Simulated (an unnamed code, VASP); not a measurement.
# Ca3SbN: VASP beside the unnamed code, part 3 of 3

Wanted: the spread between two codes on one cell, functional and k mesh. The cell is taken from a series of runs on this material, whose earlier steps may have relaxed, scaled, displaced or heated it; both programs get it as it stands.

VASP 6.6.1 and the unnamed code.

So far: Set-up; VASP: zone-centre phonons, PBEsol.

**3. The unnamed code: zone-centre phonons, PBEsol**

Level of this step: the unnamed code beside VASP: Kohn-Sham DFT, plane waves, PBEsol (unnamed code).

The unnamed code runs on its PAW soft_1 files.

The same cell, functional, mesh and smearing now go to the unnamed code, which takes its cutoff from its data sets.

The input, input.yaml:

```yaml
crystal:
  lattice:
    - [5.7293944114, 0.0, 0.0]
    - [0.0, 5.7293944114, 0.0]
    - [0.0, 0.0, 5.7293944114]
  atoms:
    - { symbol: Ca, position: [0.0, 0.5, 0.5] }
    - { symbol: Ca, position: [0.5, 0.0, 0.5] }
    - { symbol: Ca, position: [0.5, 0.5, 0.0] }
    - { symbol: Sb, position: [0.5, 0.5, 0.5] }
    - { symbol: "N", position: [0.0, 0.0, 0.0] }
kpoints:
  mp_grid: { grid: [6, 6, 6] }
hamiltonian:
  xc: pbesol
  pseudopotentials: { kind: paw, paw: { folder: soft_1 }, xc_functional: pbe }
scf:
  occupations: { method: methfessel_paxton, width: 0.2 }
output:
  eigenvalues: true
phonons:
  method: dfpt
  qmesh: [2, 2, 2]
  temperatures: { t_max: 1000, t_step: 50 }
  qpath:
    path:
      - [[0.0, 0.0, 0.0], [0.0, 0.5, 0.0], [0.5, 0.5, 0.0], [0.0, 0.0, 0.0], [0.5, 0.5, 0.5], [0.0, 0.5, 0.0]]
      - [[0.5, 0.5, 0.5], [0.5, 0.5, 0.0]]
    npoints: 10
```

The run is started by

```console
$ dft run input.yaml --threads 4 --pin off --max-ram 10240MiB --backend cpu --events-out ev --progress --plain --runs-dir out
```

Numbers of over 12 decimals in the logs are rounded to 6 here.

Log:

```text
Engine: dft, aarch64-unknown-linux-gnu
Pseudopotentials: kind: paw
Pseudopotential: Ca, paw, valence charge 10, recommended cutoff 420 eV (normal), soft_1/Ca.paw
Pseudopotential: Sb, paw, valence charge 15, recommended cutoff 420 eV (normal), soft_1/Sb.paw
Pseudopotential: N, paw, valence charge 5, recommended cutoff 420 eV (normal), soft_1/N.paw
Functional definition: PBEsol
  exchange = pbesol_x
  correlation = pbesol_c
Crystal: 5 atoms, lattice volume = 188.073 Å³
Basis set: ecut = 420 eV, 3743 PW (Γ), exchange–correlation on 80×80×80 points (8 copies of the dense FFT grid, shifted against one another)
Bands: 30, of which v1, the nominal top of the filled ones, is band 25 counted from 1 (24 counted from 0)
Symmetry: 48 space group operations
k-points: 20 of 216
Non-local potential: Ca, projectors of the file, l = 0: 3, l = 1: 2, l = 2: 2
Non-local potential: Sb, projectors of the file, l = 0: 2, l = 1: 2, l = 2: 2, l = 3: 1
Non-local potential: N, projectors of the file, l = 0: 2, l = 1: 2, l = 2: 1
PAW form: soft (Blöchl's): semilocal exchange-correlation on the pseudo side does not see the compensation charge
PAW frozen core: Ca, regenerated for the run's functional, and the local potential with it (the file was generated under x = pbe(κ = 0.804, μ = 0.219515), c = pbe(β = 0.066725))
PAW frozen core: Sb, regenerated for the run's functional, and the local potential with it (the file was generated under x = pbe(κ = 0.804, μ = 0.219515), c = pbe(β = 0.066725))
PAW frozen core: N, regenerated for the run's functional, and the local potential with it (the file was generated under x = pbe(κ = 0.804, μ = 0.219515), c = pbe(β = 0.066725))
PAW one-centre angular grid: Ca, 110 points (default); XC on 64 Gauss nodes
PAW one-centre angular grid: Sb, 590 points (default); XC on 64 Gauss nodes
PAW one-centre angular grid: N, 110 points (default); XC on 64 Gauss nodes
Initial density: superposition of atomic densities (chi_scale 0.1, normalization cell), built separately for each of the 2 bonded fragments (scf.initial_density.interfragment_charge_transfer: auto; true builds it for the cell as a whole; a typed value also counts as a typed key of the start: scf.initial_density.chi_scale says what that changes, if anything)
Initial wavefunctions: pseudopotential atomic-orbital guess
Functional: x = pbesol(κ = 0.804, μ = 0.123457), c = pbesol(β = 0.046)
SCF iter   1: F=—  HF=-12168.597300 eV  |F-HF|=—  |Δ(HF+E_count)|=         —  Δρ=8.29e-2  dr2=2.92e1  ethr=3.10e-3  ⟨swp⟩=9.1  Hψ=3077  notcnv=0
preconditioner: auto → Resta (q_TF=auto, 2.188 Å⁻¹)  ε∞=6.5  [insulator: Δε(μ)=0.383 eV  Ē_g=4.308 eV  σ=0.200 eV  W_gap=0.77  n_scr=26 (ndim 8)  ℏωp=10.1 eV  f_vac=0.000  D(μ)=0.17/eV (n_scr^D=0)  ε∞_Penn≈6.5]
SCF iter   2: F=—  HF=-12164.990922 eV  |F-HF|=—  |Δ(HF+E_count)|=    3.61e0  S|Δr|=    0.00e0  Δρ=1.92e-2  dr2=1.19e0  ethr=3.10e-3  ⟨swp⟩=10.8  Hψ=5512  notcnv=0
automatic band count: the SCF goes on with 35 bands, as 30 were too few: they end inside the smearing window of the response
SCF iter   3: F=—  HF=-12164.833956 eV  |F-HF|=—  |Δ(HF+E_count)|=   1.57e-1  S|Δr|=    0.00e0  Δρ=1.52e-2  dr2=4.16e-1  ethr=2.38e-3  ⟨swp⟩=2.4  Hψ=1018  notcnv=0  defer=60
SCF iter   4: F=—  HF=-12164.837633 eV  |F-HF|=—  |Δ(HF+E_count)|=   3.68e-3  S|Δr|=    0.00e0  Δρ=6.38e-3  dr2=2.91e-1  ethr=8.31e-4  ⟨swp⟩=2.0  Hψ=903  notcnv=0  defer=60
SCF iter   5: F=—  HF=-12164.823690 eV  |F-HF|=—  |Δ(HF+E_count)|=   1.39e-2  S|Δr|=    0.00e0  Δρ=3.15e-3  dr2=6.77e-2  ethr=5.82e-4  ⟨swp⟩=1.1  Hψ=655  notcnv=0  defer=60
SCF iter   6: F=—  HF=-12164.817542 eV  |F-HF|=—  |Δ(HF+E_count)|=   6.15e-3  S|Δr|=    0.00e0  Δρ=8.81e-4  dr2=5.84e-3  ethr=1.35e-4  ⟨swp⟩=1.3  Hψ=691  notcnv=0  defer=60
SCF iter   7: F=—  HF=-12164.817231 eV  |F-HF|=—  |Δ(HF+E_count)|=   3.11e-4  S|Δr|=    0.00e0  Δρ=3.29e-4  dr2=7.37e-4  ethr=1.17e-5  ⟨swp⟩=1.4  Hψ=784  notcnv=0  defer=60
SCF iter   8: F=—  HF=-12164.817182 eV  |F-HF|=—  |Δ(HF+E_count)|=   4.85e-5  S|Δr|=    0.00e0  Δρ=3.44e-5  dr2=7.48e-6  ethr=1.47e-6  ⟨swp⟩=1.9  Hψ=663  notcnv=0  defer=60
SCF iter   9: F=—  HF=-12164.817181 eV  |F-HF|=—  |Δ(HF+E_count)|=   1.07e-6  S|Δr|=    0.00e0  Δρ=8.73e-6  dr2=3.11e-7  ethr=1.50e-8  ⟨swp⟩=2.1  Hψ=857  notcnv=0  defer=56
SCF iter  10: F=—  HF=-12164.817183 eV  |F-HF|=—  |Δ(HF+E_count)|=   2.13e-6  S|Δr|=    0.00e0  Δρ=1.20e-6  dr2=5.33e-9  ethr=6.22e-10  ⟨swp⟩=2.1  Hψ=731  notcnv=0  defer=56
SCF iter  11: F=—  HF=-12164.817183 eV  |F-HF|=—  |Δ(HF+E_count)|=  7.86e-10  S|Δr|=    0.00e0  Δρ=1.70e-7  dr2=7.53e-11  ethr=1.07e-11  ⟨swp⟩=2.0  Hψ=1083  notcnv=0  defer=56
SCF iter  12: F=—  HF=-12164.817183 eV  |F-HF|=—  |Δ(HF+E_count)|=  4.73e-11  S|Δr|=    0.00e0  Δρ=5.01e-8  dr2=1.04e-11  ethr=1.00e-12  ⟨swp⟩=13.4  Hψ=4171  notcnv=0
[...]
SCF iter   1: F=—  HF=-12164.824878 eV  |F-HF|=—  |Δ(HF+E_count)|=         —  Δρ=1.41e-4  dr2=6.30e-5  ethr=1.08e-5  ⟨swp⟩=4.2  Hψ=7354  notcnv=0  defer=119
eigensolver tolerance schedule: the retry pair's looser diagonalisation over-reported the residual by 85.13 of it (diagonalisation noise at 0.43 of the residual, at the tolerance the schedule requests for it); recorded, not acted on — ethr = c·dr2/N_el stays at c = 1.0e-1
[...]
SCF iter   7: F=—  HF=-12164.824875 eV  |F-HF|=—  |Δ(HF+E_count)|=  3.09e-10  Δρ=2.50e-7  dr2=2.49e-10  ethr=2.47e-12  ⟨swp⟩=2.0  Hψ=1408  notcnv=0  defer=95
SCF iter   8: F=-12164.824875 eV  HF=-12164.824875 eV  |F-HF|=1.82e-12  |Δ(HF+E_count)|=  5.64e-11  Δρ=5.82e-8  dr2=7.47e-12  ethr=1.00e-12  ⟨swp⟩=12.8  Hψ=6358  notcnv=0
WARN: a fill by count may have filled part of one level: at k-index 0 the highest filled band, 4.414042 eV, and the lowest empty band, 4.414042 eV, stand 1.394e-12 eV apart, within the solve's uncertainty, 1.000e-5 eV. If they are one level, whatever splits it, however little, can move the result. A smearing (`scf.occupations.method` with a `width`) well over the split that the run's distortions make, where the deck  [...]
SCF 3 converged in 8 iterations: F = -12164.824875 eV  dr2 = 7.47e-12
NSCF: frozen V_eff on 16 k-points
NSCF: frozen V_eff on 20 k-points
[...]
DFPT response loops at q = (0, 0, 0) (fractional): preconditioner auto → Kerker (q_TF=auto, 2.188 Å⁻¹) (partly filled bands, converged f_vac=0.000); β = 1.00, the filter's whole step (`scf.mixing.beta` (0.50) is not read by the response loops under this deck's `scf.mixing.preconditioner`; to damp them name `kerker` or `kerker_dos`, under which they read `scf.mixing.beta`, and type it under 1.00, their step now; both keys bind the ground state too); Broyden in place of MSR1
NSCF: frozen V_eff on 128 k-points
DFPT response loops at q = (0, 0, -0.5) (fractional): mixed as the last ones told, above
NSCF: frozen V_eff on 128 k-points
DFPT response loops at q = (0, -0.5, -0.5) (fractional): mixed as the last ones told, above
NSCF: frozen V_eff on 128 k-points
DFPT response loops at q = (-0.5, -0.5, -0.5) (fractional): mixed as the last ones told, above
SCF converged after 13 iterations
Stability not checked: this state was not tested for a lower state beside it, because cold or Methfessel-Paxton smearing, or corrected tetrahedra, fill the levels in a way that the test cannot read (fill_not_monotonic; see scf.lower_state_search)
Free energy (F): -12164.817183 eV
Harris-Foulkes:  -12164.817183 eV  (|F-HF|=0.00e0)
Internal energy: -12164.843552 eV  (E = F + TS)
E sigma→0 (E₀):  -12164.823775 eV
Entropy (-TS):   0.026369 eV (5.274 meV/atom)
Fermi energy:    4.331432 eV
Step filling:    the computed levels leave a gap of 0.0000 eV = 0.0 smearing widths at the electron count; against every level under it full and every level over it empty, smearing changes F+E_penalty+E_count by +7.700 meV and its σ→0 estimate by +1.108 meV
--- Per-component energies (eV) ---
  E_band       = -794.999890
  E_kinetic    = 1039.898391
  E_local      = -5443.925289  (includes V_loc(G=0)·N_el)
  E_nonlocal   = 704.209291
  E_hartree    = 2067.330945
  E_xc         = -529.862656
  E_vxc        = -630.415822  (∫ρ·V_xc dr)
  E_paw        = -7123.716213  (= ΣΔE_a)
  E_vpaw       = -599.429182  (= ΣTr[D̂ρ^β])
  E_aug_tail   = 0.000813  (compensation charges beyond the density's cutoff)
  E_ewald      = -2879.495173
  E_core_change = 0.716337  (= ΣΔE_core)
  E_smearing   = 0.026369  (= −TS)
  E_closure    = 0.000000  (closes the sum)
  Σ components = -12164.817183   (vs F -12164.817183, Δ=0.00e0)
--- Band table (eV; the first three rows and the last of 20) ---
  k-point 0: bands = [... 21 lower, 2.3422, 3.5375, 4.4120, 4.4120, 4.4120, 5.0442, 5.0442, 5.0442, ... 6 higher]
  k-point 1: bands = [... 21 lower, 2.3098, 3.4850, 4.2762, 4.2762, 4.5272, 5.0775, 5.2662, 5.2856, ... 6 higher]
  k-point 2: bands = [... 21 lower, 2.2468, 3.3377, 4.1225, 4.1225, 4.8441, 5.1502, 5.6325, 5.6714, ... 6 higher]
  k-point 19: bands = [... 21 lower, 0.8288, 3.7481, 3.7481, 3.7481, 5.7498, 6.1630, 6.1630, 6.1630, ... 6 higher]
--- Phonons (Γ-DFPT): 4 representative perturbations + reference (Σ response iterations 13) ---
  ASR residual: 3.196e-5 → 0.000e0 eV/Å²; symmetrization residual: 4.930e-6 eV/Å²
  ASR residual per site (eV/Å²): 7.85e-6 7.85e-6 7.85e-6 3.67e-6 3.20e-5
  Γ frequencies (cm⁻¹): -192.31 -192.31 -192.31 -76.66 -76.66 -76.66 0.00 0.00 0.00 83.27 83.27 83.27 298.53 298.53 298.53
--- Phonons (arbitrary-q DFPT): 4 irreducible q on the 2×2×2 mesh ---
  q = [0.0000, 0.0000, 0.0000] (star 1, of the zone-centre solve; hermiticity 9.40e-7, symmetrization 1.21e-11): -192.31 -192.31 -192.31 -76.66 -76.66 -76.66 -0.00 -0.00 -0.00 83.27 83.27 83.27 298.53 298.53 298.53
  q = [0.0000, 0.0000, -0.5000] (star 3, 9 solved perturbations in 504 linear systems a pass and spin channel, the states on 64 of 216 k-point pairs; hermiticity 9.02e-7, symmetrization 8.93e-9): -172.42 -172.42 -83.65 -80.01 -75.36 -75.36 -58.95 38.29 38.29 52.92 52.92 146.89 281.99 298.92 298.92
  q = [0.0000, -0.5000, -0.5000] (star 3, 9 solved perturbations in 504 linear systems a pass and spin channel, the states on 64 of 216 k-point pairs; hermiticity 1.44e-6, symmetrization 6.70e-9): -166.63 -166.63 -156.74 -116.91 -70.53 -70.53 48.94 70.40 75.82 75.82 146.76 146.76 266.70 298.80 302.13
  q = [-0.5000, -0.5000, -0.5000] (star 1, 4 solved perturbations in 184 linear systems a pass and spin channel, the states on 64 of 216 k-point pairs; hermiticity 3.48e-7, symmetrization 5.59e-9): -180.73 -180.73 -180.73 -115.70 -115.70 -115.70 128.06 128.06 128.06 146.61 146.61 146.61 267.03 267.03 309.16
  sum rule: each row above includes the acoustic sum rule's correction from the zone centre's row sums; it moved no ω² by more than (0.79 cm⁻¹)²
  mesh force constants: q→R imaginary residual 3.90e-18; ASR residual 3.196e-5 → 0.000e0 eV/Å²; symmetrization residual 1.066e-14 eV/Å²
  interpolated dispersion: 62 rows × 15 modes
  density of states and harmonic sums: on the 12×12×12 q-mesh, interpolated from the force constants of a 2×2×2 supercell (no non-analytic term)
  largest difference from the sums on the solved wave vectors: F 7.42e-2 eV, S 1.06e-4 and C_V 3.15e-5 eV/K
  zero-point energy: 0.085232 eV/cell   skipped modes (ω ≤ 0): 535, of them read as no rigid motion or as one in doubt: 532 (6.383e0 modes/cell left out, lowest -192.31 cm⁻¹)   left out of the sums: 4.26e-1 of the cell's modes: C_V's classical limit lies that fraction below 3 k_B per atom; for a crystal, a wire or a layer, F and S can be off by more, and a phonons.interpolated_qmesh denser along its periods is the remedy for the sampling
```

Run time: 4.4 min. Hardware: 4 threads of Arm Neoverse V1, shared host; peak memory 1.4 GiB.

In the SCF lines HF is the Harris–Foulkes energy and dr2 the Hartree energy of the density residual, in eV; the loop may stop once dr2 is under the threshold and the program's other checks hold. Hψ counts applications of the Hamiltonian.

**4. Comparison**

Known differences besides the potentials themselves: VASP's run holds the zone centre alone; the data sets hold 50 valence electrons in the unnamed code (on its PAW soft_1 files) and 40 in VASP; the cutoff is 420 eV in the unnamed code and 600 eV in VASP; the unnamed code makes its cores anew for this functional, VASP keeps those of its PBE data sets. Total energies have different zeros and are not compared.

Both answers:

```tsv
quantity	unnamed code	VASP	difference
optical mode 1 to 3 (imaginary, printed as negative) (cm⁻¹)	-192.3	-192.8	+0.5
optical mode 4 to 6 (imaginary, printed as negative) (cm⁻¹)	-76.7	-76.4	-0.3
optical mode 7 to 9 (cm⁻¹)	83.3	82.6	+0.77 %
optical mode 10 to 12 (cm⁻¹)	298.5	299.7	-0.38 %
```

Modes are paired by rising frequency, not by their patterns, so a pair may set unlike modes beside each other; they are those without the splitting of longitudinal modes.

**5. Results**

```
r.m.s. difference of the optical zone-centre modes, each program's sorted by frequency (zone-centre phonons, PBEsol) : 0.72 cm⁻¹
difference in optical mode 7 to 9 (zone-centre phonons, PBEsol)                                                      : +0.8 %
```

What this shows: The r.m.s. difference of the optical zone-centre modes, each program's sorted by frequency is 0.72 cm⁻¹ (zone-centre phonons, PBEsol). The data sets hold unlike numbers of valence electrons (50 in the unnamed code and 40 in VASP), so part of the differences may come from the potentials. Among the rows given in per cent, the largest difference of the zone-centre phonons, PBEsol pair is in optical mode 7 to 9, +0.8 %. How closely two codes agree says nothing of how well the functional describes the real material.

[Lines on the potential files, build, host, timing and source positions are cut from VASP's logs without a mark.]

[Logs are printed without paths, hosts, clocks, repeated set-up lines and the standing remarks that a program may print on its own settings, such as how far it seeks lower states.]

[Hosts, paths, dates, database ids (printed as entryN), source tags and the programs' standing remarks are cut or masked in the printed files.]

[VASP runs that did not converge can be left out without a line of their own.]
